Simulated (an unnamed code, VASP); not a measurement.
# GaP: VASP beside the unnamed code

One calculation is typed for both programs; each brings its own data sets and cutoff. How far apart do they land? The cell is taken from a series of VASP runs on this material, whose earlier steps may have relaxed, scaled or displaced it; both programs get it as it stands.

Program: the unnamed code. Level of theory: plane waves, with VASP 6.6.1 beside it; relaxation of cell and atoms at PBE. Results are calculated unless marked as measured.

### 1. The structure

The structure is hexagonal, space group P6_3mc (No. 186). Conventional cell: a = 3.880 Å, b = 3.880 Å, c = 6.393 Å, α = 90.00°, β = 90.00°, γ = 120.00°. Nearest to Ga lie 4 P at 2.38 to 2.39 Å. Nearest to P lie 4 Ga at 2.38 to 2.39 Å. Farther neighbours are not listed.

As a file:

```cif
data_structure
_symmetry_space_group_name_H-M 'P 1'
_symmetry_Int_Tables_number 1
_cell_length_a 3.8796
_cell_length_b 3.8796
_cell_length_c 6.3933
_cell_angle_alpha 90.000
_cell_angle_beta 90.000
_cell_angle_gamma 120.000
_cell_volume 83.34
loop_
_atom_site_label
_atom_site_type_symbol
_atom_site_fract_x
_atom_site_fract_y
_atom_site_fract_z
_atom_site_occupancy
Ga1 Ga 0.33333 0.66667 0.99998 1
Ga2 Ga 0.66667 0.33333 0.49998 1
P3 P 0.33333 0.66667 0.37402 1
P4 P 0.66667 0.33333 0.87402 1
```

### 2. The unnamed code: relaxation of cell and atoms, PBE

The unnamed code runs on its default PAW (the set named soft_2) files.

The relaxed volume is the usual yardstick between codes: its relative difference is about their pressure difference at one cell divided by the bulk modulus.

input.yaml reads:

```yaml
crystal:
  lattice:
    - [3.8795956763, 0.0, 0.0]
    - [-1.9397978382, 3.3598284122, 0.0]
    - [0.0, 0.0, 6.3933044118]
  atoms:
    - { symbol: Ga, position: [0.3333333333, 0.6666666667, 0.9999799821] }
    - { symbol: Ga, position: [0.6666666667, 0.3333333333, 0.4999799821] }
    - { symbol: P, position: [0.3333333333, 0.6666666667, 0.3740200179] }
    - { symbol: P, position: [0.6666666667, 0.3333333333, 0.8740200179] }
hamiltonian:
  xc: pbe
  pseudopotentials: { kind: paw }
kpoints:
  mp_grid: { grid: [10, 10, 6] }
scf:
  occupations: { method: gaussian, width: 0.03 }
relax:
  f_tol: 0.01
  max_steps: 60
  cell: { stress_tol: 0.05 }
output:
  forces: true
  stress: true
```

On the command line:

```bash
$ dft run input.yaml --threads 4 --pin off --max-ram 9216MiB --backend cpu --events-out ev --progress --plain --runs-dir out
```

Numbers of over 12 decimals in the logs are rounded to 6 here.

What it wrote:

```text
Engine: dft, aarch64-unknown-linux-gnu
Pseudopotentials: kind: paw
Pseudopotential: Ga, paw, valence charge 13, recommended cutoff 420 eV (normal), Ga.paw
Pseudopotential: P, paw, valence charge 5, recommended cutoff 420 eV (normal), P.paw
Functional definition: PBE
  parameter kappa = 0.804
  parameter beta = 0.066725
  exchange = pbe_x(kappa = kappa, mu = beta*pi^2/3)
  correlation = pbe_c(beta = beta)
Crystal: 4 atoms, lattice volume = 83.335 Å³
Basis set: ecut = 420 eV, 1665 PW (Γ), exchange–correlation on 54×54×90 points (8 copies of the dense FFT grid, shifted against one another)
Bands: 22, of which v1, the nominal top of the filled ones, is band 18 counted from 1 (17 counted from 0)
Symmetry: 12 space group operations
Space group: P63mc (ITA 186), of the structure as read, at distance tolerance 4.4e-5 Å
k-points: 56 of 600 (time reversal used)
Non-local potential: Ga, projectors of the file, l = 0: 2, l = 1: 2, l = 2: 3, l = 3: 1
Non-local potential: P, projectors of the file, l = 0: 2, l = 1: 2, l = 2: 2
PAW form: soft (Blöchl's): semilocal exchange-correlation on the pseudo side does not see the compensation charge
PAW one-centre angular grid: Ga, 590 points (default); XC on 64 Gauss nodes
PAW one-centre angular grid: P, 110 points (default); XC on 64 Gauss nodes
Initial density: superposition of atomic densities (neutral atoms: chi_scale 0, normalization atom), corrected by the library's trained network
Initial wavefunctions: pseudopotential atomic-orbital guess
Functional: x = pbe(κ = 0.804, μ = 0.219515), c = pbe(β = 0.066725)
SCF iter   1: F=—  HF=-9079.084923 eV  |F-HF|=—  |Δ(HF+E_count)|=         —  Δρ=1.43e-3  dr2=2.56e-3  ethr=1.77e-3  ⟨swp⟩=6.3  Hψ=6246  notcnv=0
preconditioner: auto → Resta (q_TF=auto, 2.372 Å⁻¹)  ε∞=4.1  [insulator: Δε(μ)=1.282 eV  Ē_g=13.814 eV  σ=0.030 eV  W_gap=1.00  n_scr=22 (ndim 8)  ℏωp=24.4 eV  f_vac=0.026  D(μ)=0.00/eV (n_scr^D=0)  ε∞_Penn≈4.1]
SCF iter   2: F=—  HF=-9079.081862 eV  |F-HF|=—  |Δ(HF+E_count)|=   3.06e-3  Δρ=9.10e-4  dr2=5.74e-4  ethr=7.11e-6  ⟨swp⟩=2.8  Hψ=2891  notcnv=0
SCF iter   3: F=—  HF=-9079.081743 eV  |F-HF|=—  |Δ(HF+E_count)|=   1.19e-4  Δρ=3.65e-4  dr2=1.67e-4  ethr=1.59e-6  ⟨swp⟩=2.0  Hψ=1805  notcnv=0
SCF iter   4: F=—  HF=-9079.081803 eV  |F-HF|=—  |Δ(HF+E_count)|=   6.02e-5  Δρ=1.95e-4  dr2=5.09e-5  ethr=4.63e-7  ⟨swp⟩=2.1  Hψ=1447  notcnv=0
SCF iter   5: F=—  HF=-9079.081836 eV  |F-HF|=—  |Δ(HF+E_count)|=   3.27e-5  Δρ=7.62e-5  dr2=5.36e-6  ethr=1.41e-7  ⟨swp⟩=2.0  Hψ=1691  notcnv=0
SCF iter   6: F=—  HF=-9079.081839 eV  |F-HF|=—  |Δ(HF+E_count)|=   3.23e-6  Δρ=8.56e-6  dr2=1.09e-7  ethr=1.49e-8  ⟨swp⟩=3.0  Hψ=2470  notcnv=0
SCF iter   7: F=-9079.081839 eV  HF=-9079.081839 eV  |F-HF|=6.59e-9  |Δ(HF+E_count)|=   7.57e-8  Δρ=1.49e-6  dr2=2.57e-9  ethr=2.78e-10  ⟨swp⟩=4.9  Hψ=4665  notcnv=0
SCF 1 converged in 7 iterations: F = -9079.081839 eV  dr2 = 2.57e-9
  greatest PAW one-centre occupation: 0.994 electrons in one spin orbital (limit 2), on the Ga atom at site 1 (counted from 0), in its partial waves of l = 2
relax step   1: F+E_penalty+E_count = -9079.08183893 eV  Δ(F+E_penalty+E_count) = +0.000e0 eV  max|allowed force component| = 1.282e-3 eV/Å  Δτ_max = 0.0000 Å  P = +0.108 GPa  Ω = 83.335 Å³  (7 SCF iters, dr2 threshold 1.00e-7 eV, accepted)
[...]
relax step   2: F+E_penalty+E_count = -9079.08185564 eV  Δ(F+E_penalty+E_count) = -1.671e-5 eV  max|allowed force component| = 1.448e-5 eV/Å  Δτ_max = 0.0002 Å  P = +0.030 GPa  Ω = 83.420 Å³  energy of the carried Pulay correction = -2.032e-5 eV  (4 SCF iters, dr2 threshold 3.06e-8 eV, accepted)
[...]
relax step   3: F+E_penalty+E_count = -9079.08187037 eV  Δ(F+E_penalty+E_count) = -1.473e-5 eV  max|allowed force component| = 8.962e-6 eV/Å  Δτ_max = 0.0000 Å  P = +0.031 GPa  Ω = 83.420 Å³  stress off target by 3.62e-2 GPa  SCF on the basis re-selected at this cell (its energy is not comparable with the rows above)  (6 SCF iters)
basis re-selected at this cell: Δ(F+E_penalty+E_count) = -1.473e-5 eV, ΔP = +0.000 GPa vs the last step (what re-selecting the basis moved, of the pressure what is left beyond the Pulay correction that the steps carried, after the strain that the cell walked since its last selection, with what the two solves' SCF thresholds leave and, on support functions, any second-order correction that the steps lacked; it is no m [...]
SCF converged after 6 iterations
Free energy (F): -9079.081870 eV
Harris-Foulkes:  -9079.081870 eV  (|F-HF|=0.00e0)
Internal energy: -9079.081870 eV  (E = F + TS)
E sigma→0 (E₀):  -9079.081870 eV
Fermi energy:    7.449127 eV
--- Per-component energies (eV) ---
  E_band       = -127.458508
  E_kinetic    = 370.814213
  E_local      = -4445.900664  (includes V_loc(G=0)·N_el)
  E_nonlocal   = 917.741224
  E_hartree    = 2052.811005
  E_xc         = -260.608174
  E_vxc        = -236.808804  (∫ρ·V_xc dr)
  E_paw        = -5117.229415  (= ΣΔE_a)
  E_vpaw       = -838.926212  (= ΣTr[D̂ρ^β])
  E_aug_tail   = -0.000209  (compensation charges beyond the density's cutoff)
  E_ewald      = -2596.709850
  E_smearing   = -0.000000  (= −TS)
  E_closure    = -0.000000  (closes the sum)
  Σ components = -9079.081870   (vs F -9079.081870, Δ=0.00e0)
--- Forces (eV/Å), atoms counted from 1 ---
  atom   1  Ga    -0.00000000    -0.00000000     0.00000902
  atom   2  Ga     0.00000000     0.00000000     0.00000902
  atom   3  P     -0.00000000    -0.00000000    -0.00000891
  atom   4  P      0.00000000     0.00000000    -0.00000891
  max |Σ_I F_I| component: 2.19e-7 eV/Å
--- Stress (GPa, compression-positive) ---
        0.027985       0.000000      -0.000000
        0.000000       0.027985      -0.000000
       -0.000000      -0.000000       0.036202
  P = ⅓ Tr σ = 0.0307 GPa (0.307 kbar)
--- Relaxed structure (2 steps of the walk, 2 accepted, 1 SCFs on fresh bases) ---
  F+E_penalty+E_count = -9079.08187037 eV   max|allowed force component| = 8.962e-6 eV/Å   (the final SCF, on the basis selected at the relaxed cell)
  cell:  # Å, volume = 83.4200 Å³
    - [3.881128, 2.887880405921596e-11, 0]
    - [-1.940564, 3.361155, 0]
    - [0, 0, 6.394753]
  atoms:
    - { symbol: Ga, position: [0.333333, 0.666667, 0.999956] }
    - { symbol: Ga, position: [0.666667, 0.333333, 0.499956] }
    - { symbol: P, position: [0.333333, 0.666667, 0.374044] }
    - { symbol: P, position: [0.666667, 0.333333, 0.874044] }
```

It took 6.7 s on 4 threads of Arm Neoverse V1, shared host; peak memory 0.4 GiB; 25 s of CPU time.

### 3. VASP: relaxation of cell and atoms, PBE

The same cell, functional, mesh and smearing now go to VASP, with its own data sets and cutoff.

Lines of VASP's logs that name or quote its potential files are left out.

INCAR reads:

```
SYSTEM = GaP
PREC = Accurate
ENCUT = 450
EDIFF = 1E-07
NELM = 100
ISMEAR = 0
SIGMA = 0.03
LREAL = .FALSE.
ALGO = Normal
GGA = PE
NBANDS = 24
LORBIT = 11
LWAVE = .FALSE.
LCHARG = .FALSE.
KPAR = 8
IBRION = 2
NSW = 50
ISIF = 3
EDIFFG = -0.002
```

POSCAR reads:

```
GaP
1.0
    3.8795956763      0.0000000000      0.0000000000
   -1.9397978382      3.3598284122      0.0000000000
    0.0000000000      0.0000000000      6.3933044118
Ga P
2 2
Direct
    0.3333333333      0.6666666667      0.9999799821
    0.6666666667      0.3333333333      0.4999799821
    0.3333333333      0.6666666667      0.3740200179
    0.6666666667      0.3333333333      0.8740200179
```

KPOINTS reads:

```
Automatic mesh
0
Gamma
10 10 6
0 0 0
```

The projector-augmented-wave data sets are Ga_d and P (PBE family, release 64).

On the command line:

```bash
$ mpirun -np 8 vasp_std
```

What it wrote:

```text
[banner, memory and clock lines left out]
running    8 mpi-ranks, on    1 nodes
 distrk:  each k-point on    1 cores,    8 groups
 distr:  one band on    1 cores,    1 groups

 POSCAR found type information on POSCAR GaP
 POSCAR found :  2 types and       4 ions
|                                                                             |
|           W    W    AA    RRRRR   N    N  II  N    N   GGGG   !!!           |
|           W    W   A  A   R    R  NN   N  II  NN   N  G    G  !!!           |
|           W    W  A    A  R    R  N N  N  II  N N  N  G       !!!           |
|           W WW W  AAAAAA  RRRRR   N  N N  II  N  N N  G  GGG   !            |
|           WW  WW  A    A  R   R   N   NN  II  N   NN  G    G                |
|           W    W  A    A  R    R  N    N  II  N    N   GGGG   !!!           |
|                                                                             |
|     For optimal performance we recommend to set                             |
|       NCORE = 2 up to number-of-cores-per-socket                            |
|     NCORE specifies how many cores store one orbital (NPAR=cpu/NCORE).      |
|     This setting can greatly improve the performance of VASP for DFT.       |
|     The default, NCORE=1 might be grossly inefficient on modern             |
|     multi-core architectures or massively parallel machines. Do your        |
|     Unfortunately you need to use the default for GW and RPA                |
|     calculations (for HF NCORE is supported but not extensively tested      |
|     yet).                                                                   |
|                                                                             |

 LDA part: xc-table for (Slater+PW92), standard interpolation
 POSCAR, INCAR and KPOINTS ok, starting setup
 FFT: planning ... GRIDC
 FFT: planning ... GRID_SOFT
 FFT: planning ... GRID
 WAVECAR not read
 entering main loop
       N       E                     dE             d eps       ncg     rms          rms(c)
DAV:   1     0.227804349071E+03    0.22780E+03   -0.16135E+04  2696   0.202E+03
DAV:   2     0.530673863237E+01   -0.22250E+03   -0.21638E+03  2992   0.439E+02
DAV:   3    -0.180936597858E+02   -0.23400E+02   -0.23175E+02  3328   0.116E+02
DAV:   4    -0.187314461213E+02   -0.63779E+00   -0.63736E+00  3400   0.214E+01
DAV:   5    -0.187463174607E+02   -0.14871E-01   -0.14869E-01  3544   0.281E+00    0.584E+00
DAV:   6    -0.182561013548E+02    0.49022E+00   -0.10095E+00  3776   0.134E+01    0.359E+00
DAV:   7    -0.182111418304E+02    0.44960E-01   -0.40378E-01  3344   0.325E+00    0.150E+00
DAV:   8    -0.182122638266E+02   -0.11220E-02   -0.70627E-02  3424   0.348E+00    0.174E-01
DAV:   9    -0.182115306582E+02    0.73317E-03   -0.10553E-02  3568   0.186E+00    0.625E-02
DAV:  10    -0.182117537683E+02   -0.22311E-03   -0.11104E-03  3408   0.300E-01    0.334E-02
DAV:  11    -0.182119248357E+02   -0.17107E-03   -0.29384E-04  3440   0.943E-02    0.268E-02
DAV:  12    -0.182119265596E+02   -0.17240E-05   -0.11050E-05  3808   0.435E-02    0.148E-02
DAV:  13    -0.182119257476E+02    0.81205E-06   -0.10608E-05  3744   0.373E-02    0.342E-03
DAV:  14    -0.182119260981E+02   -0.35053E-06   -0.10089E-06  3216   0.586E-03    0.319E-03
DAV:  15    -0.182119260516E+02    0.46465E-07   -0.58234E-08  2136   0.317E-03
   1 F= -.18211926E+02 E0= -.18211926E+02  d E =-.182119E+02
[...]
2 F= -.18211926E+02 E0= -.18211926E+02  d E =-.363598E-07
[...]
3 F= -.18211927E+02 E0= -.18211927E+02  d E =-.143735E-05
[...]
4 F= -.18211927E+02 E0= -.18211927E+02  d E =-.113384E-05
 curvature:  -0.10 expect dE=-0.449E-06 dE for cont linesearch -0.383E-06
 ZBRENT: bisectioning
 opt :   0.6124  next Energy=   -18.211928 (dE=-0.203E-05)
 bond charge predicted
       N       E                     dE             d eps       ncg     rms          rms(c)
DAV:   1    -0.182119293266E+02   -0.20551E-05   -0.28790E-05  3544   0.845E-02    0.843E-03
DAV:   2    -0.182119277668E+02    0.15598E-05   -0.39282E-06  3608   0.340E-02    0.398E-03
DAV:   3    -0.182119274079E+02    0.35892E-06   -0.67164E-07  3184   0.124E-02    0.744E-04
DAV:   4    -0.182119274411E+02   -0.33173E-07   -0.10735E-07  1408   0.382E-03
   5 F= -.18211927E+02 E0= -.18211927E+02  d E =-.138946E-05
 curvature:  -0.23 expect dE=-0.175E-06 dE for cont linesearch -0.137E-06
 trial: gam=-0.17574 g(F)=  0.280E-06 g(S)=  0.492E-06 ort = 0.227E-05 (trialstep = 0.922E+00)
 search vector abs. value=  0.237E-06
 reached required accuracy - stopping structural energy minimisation
```

Hardware: 8 MPI ranks of Intel Xeon 6975P-C (Granite Rapids), shared host.

From OUTCAR (step 3):

```text
ion  position               nearest neighbor table
   1  0.333  0.667  1.000-   4 2.38   4 2.38   4 2.38   3 2.39
   2  0.667  0.333  0.500-   3 2.38   3 2.38   3 2.38   4 2.39
   3  0.333  0.667  0.374-   2 2.38   2 2.38   2 2.38   1 2.39
   4  0.667  0.333  0.874-   1 2.38   1 2.38   1 2.38   2 2.39

  LATTYP: Found a hexagonal cell.
 ALAT       =     3.8795956763
 C/A-ratio  =     1.6479305952

 Subroutine GETGRP returns: Found 12 space group operations
 (whereof  6 operations were pure point group operations)

The static configuration has the point symmetry C_3v.
 The point group associated with its full space group is C_6v.

 Found     56 irreducible k-points:

   k-points           NKPTS =     56   k-points in BZ     NKDIM =     56   number of bands    NBANDS=     24

   dimension x,y,z NGX =    28 NGY =   28 NGZ =   48
   dimension x,y,z NGXF=    56 NGYF=   56 NGZF=   96

   ENCUT  =  450.0 eV  33.07 Ry    5.75 a.u.   6.71  6.71 11.06*2*pi/ulx,y,z

   NELECT =      36.0000    total number of electrons

 k-points in reciprocal lattice and weights: Automatic mesh
   0.00000000  0.00000000  0.00000000       0.002
   0.10000000  0.00000000  0.00000000       0.010
   0.20000000  0.00000000  0.00000000       0.010
   0.30000000  0.00000000  0.00000000       0.010
   0.40000000  0.00000000  0.00000000       0.010
   0.50000000  0.00000000  0.00000000       0.005
   0.10000000  0.10000000  0.00000000       0.010
   0.20000000  0.10000000  0.00000000       0.020
   0.30000000  0.10000000  0.00000000       0.020
[...]
0.40000000  0.20000000  0.50000000       0.010
   0.30000000  0.30000000  0.50000000       0.010

 average (electrostatic) potential at core
       1 -65.6549       2 -65.6549       3 -83.6767       4 -83.6767

 E-fermi :   4.5862

 k-point     1 :       0.0000    0.0000    0.0000
  band No.  band energies     occupation
    ...
     14       3.2579      2.00000
     15       3.2579      2.00000
     16       4.2828      2.00000
     17       4.4519      2.00000
     18       4.4519      2.00000
     19       5.7375      0.00000
     20       6.0505      0.00000
     21       8.1170      0.00000
     22       8.1170      0.00000
     23       8.4789      0.00000
    ...

 k-point     2 :       0.1000    0.0000    0.0000
  band No.  band energies     occupation
    ...
     14       2.4256      2.00000
     15       3.0548      2.00000
     16       3.5115      2.00000
     17       4.1571      2.00000
     18       4.3202      2.00000
     19       6.4108      0.00000
     20       6.6764      0.00000
     21       8.0320      0.00000
     22       8.3611      0.00000
     23       8.7421      0.00000
    ...

 k-point     3 :       0.2000    0.0000    0.0000
  band No.  band energies     occupation
    ...
     14       1.1485      2.00000
     15       2.0492      2.00000
     16       2.6208      2.00000
     17       3.7533      2.00000
     18       3.9928      2.00000
     19       6.5974      0.00000
     20       7.2657      0.00000
     21       8.6973      0.00000
     22       8.8562      0.00000
     23       8.8573      0.00000
    ...

  Total        0.0043264      0.0043264      0.0018306     -0.0000000      0.0000000     -0.0000000
  in kB        0.0831498      0.0831498      0.0351836     -0.0000000      0.0000000     -0.0000000
  external PRESSURE =       0.0671611 kB  Pullay stress =       0.0000000 kB

  energy-cutoff  :      450.00
  volume of cell :       83.36
      direct lattice vectors                 reciprocal lattice vectors
     3.880047190 -0.000000000  0.000000000     0.257728824  0.148799806  0.000000000
    -1.940023595  3.360219434 -0.000000000     0.000000000  0.297599612  0.000000000
     0.000000000  0.000000000  6.393934953    -0.000000000 -0.000000000  0.156398213

 POSITION                                       TOTAL-FORCE (eV/Angst)
 -----------------------------------------------------------------------------------
     -0.00000      2.24015      6.39376        -0.000000      0.000000     -0.001205
      1.94002      1.12007      3.19680         0.000000     -0.000000     -0.001205
     -0.00000      2.24015      2.39150         0.000000      0.000000      0.001205
      1.94002      1.12007      5.58847        -0.000000      0.000000      0.001205
 -----------------------------------------------------------------------------------
    total drift:                               -0.000000     -0.000000     -0.001263

  FREE ENERGIE OF THE ION-ELECTRON SYSTEM (eV)
  ---------------------------------------------------
  free  energy   TOTEN  =       -18.2119274411 eV

  energy  without entropy=      -18.2119274411  energy(sigma->0) =      -18.21192744

 reached required accuracy - stopping structural energy minimisation

 total charge
# of ion       s       p       d       tot
------------------------------------------
    1        0.859   0.816  10.007  11.681
    2        0.859   0.816  10.007  11.681
    3        1.022   1.508   0.000   2.530
    4        1.022   1.508   0.000   2.530
--------------------------------------------------
tot          3.761   4.648  20.013  28.422

[... 3 further parts left out ...]
```

CONTCAR:

```
GaP
   1.00000000000000
     3.8800471896806772   -0.0000000000000067    0.0000000000000000
    -1.9400235948903501    3.3602194342578575   -0.0000000000000000
     0.0000000000000000    0.0000000000000000    6.3939349527441456
  Ga              P
     2     2
Direct
     0.3333333332999970    0.6666666667000030    0.9999733688444913
     0.6666666667000030    0.3333333332999970    0.4999733688444913
     0.3333333332999970    0.6666666667000030    0.3740266311555110
     0.6666666667000030    0.3333333332999970    0.8740266311555110
```

### 4. Side by side

Known differences besides the potentials themselves: both relaxations stop at a tolerance, which leaves soft axes loose, and VASP keeps its plane-wave basis; the cutoff is 420 eV in the unnamed code and 450 eV in VASP; VASP leaves aspherical gradient terms in its spheres out (LASPH is not set), the unnamed code keeps them; the unnamed code adds a Pulay correction to the stress that steers its cell, VASP none. Total energies have different zeros and are not compared.

The two programs side by side:

| quantity | unnamed code | VASP | difference |
| --- | --- | --- | --- |
| volume (Å³) | 83.42 | 83.36 | +0.07 % |
| edge a after relaxation, in the typed setting (Å) | 3.881 | 3.880 | +0.03 % |
| edge c after relaxation, in the typed setting (Å) | 6.395 | 6.394 | +0.01 % |

The walks stopped with 0.03 GPa left in the unnamed code and 0.01 GPa in VASP; each walk ends within a tolerance, so the volume difference is uncertain by about these residues over the bulk modulus, most in soft cells.

### 5. What came out

```json
{
 "difference in volume (relaxation of cell and atoms, PBE)": "0.068 %"
}
```

**Reading.** The difference in volume is 0.068 % (relaxation of cell and atoms, PBE), within the 1.2 % picked in this series as the mark of a large difference, as far as the stopping tolerances let one tell. Such differences can come from data sets, numerical settings and the points named under the comparisons, not from the functional's error against experiment.

[Lines on the potential files, build, host, timing and source positions are cut from VASP's logs without a mark.]

[Logs are printed without paths, hosts, clocks, repeated set-up lines and the standing remarks that a program may print on its own settings, such as how far it seeks lower states.]

[Hosts, paths, dates, database ids (printed as entryN), source tags and the programs' standing remarks are cut or masked in the printed files.]
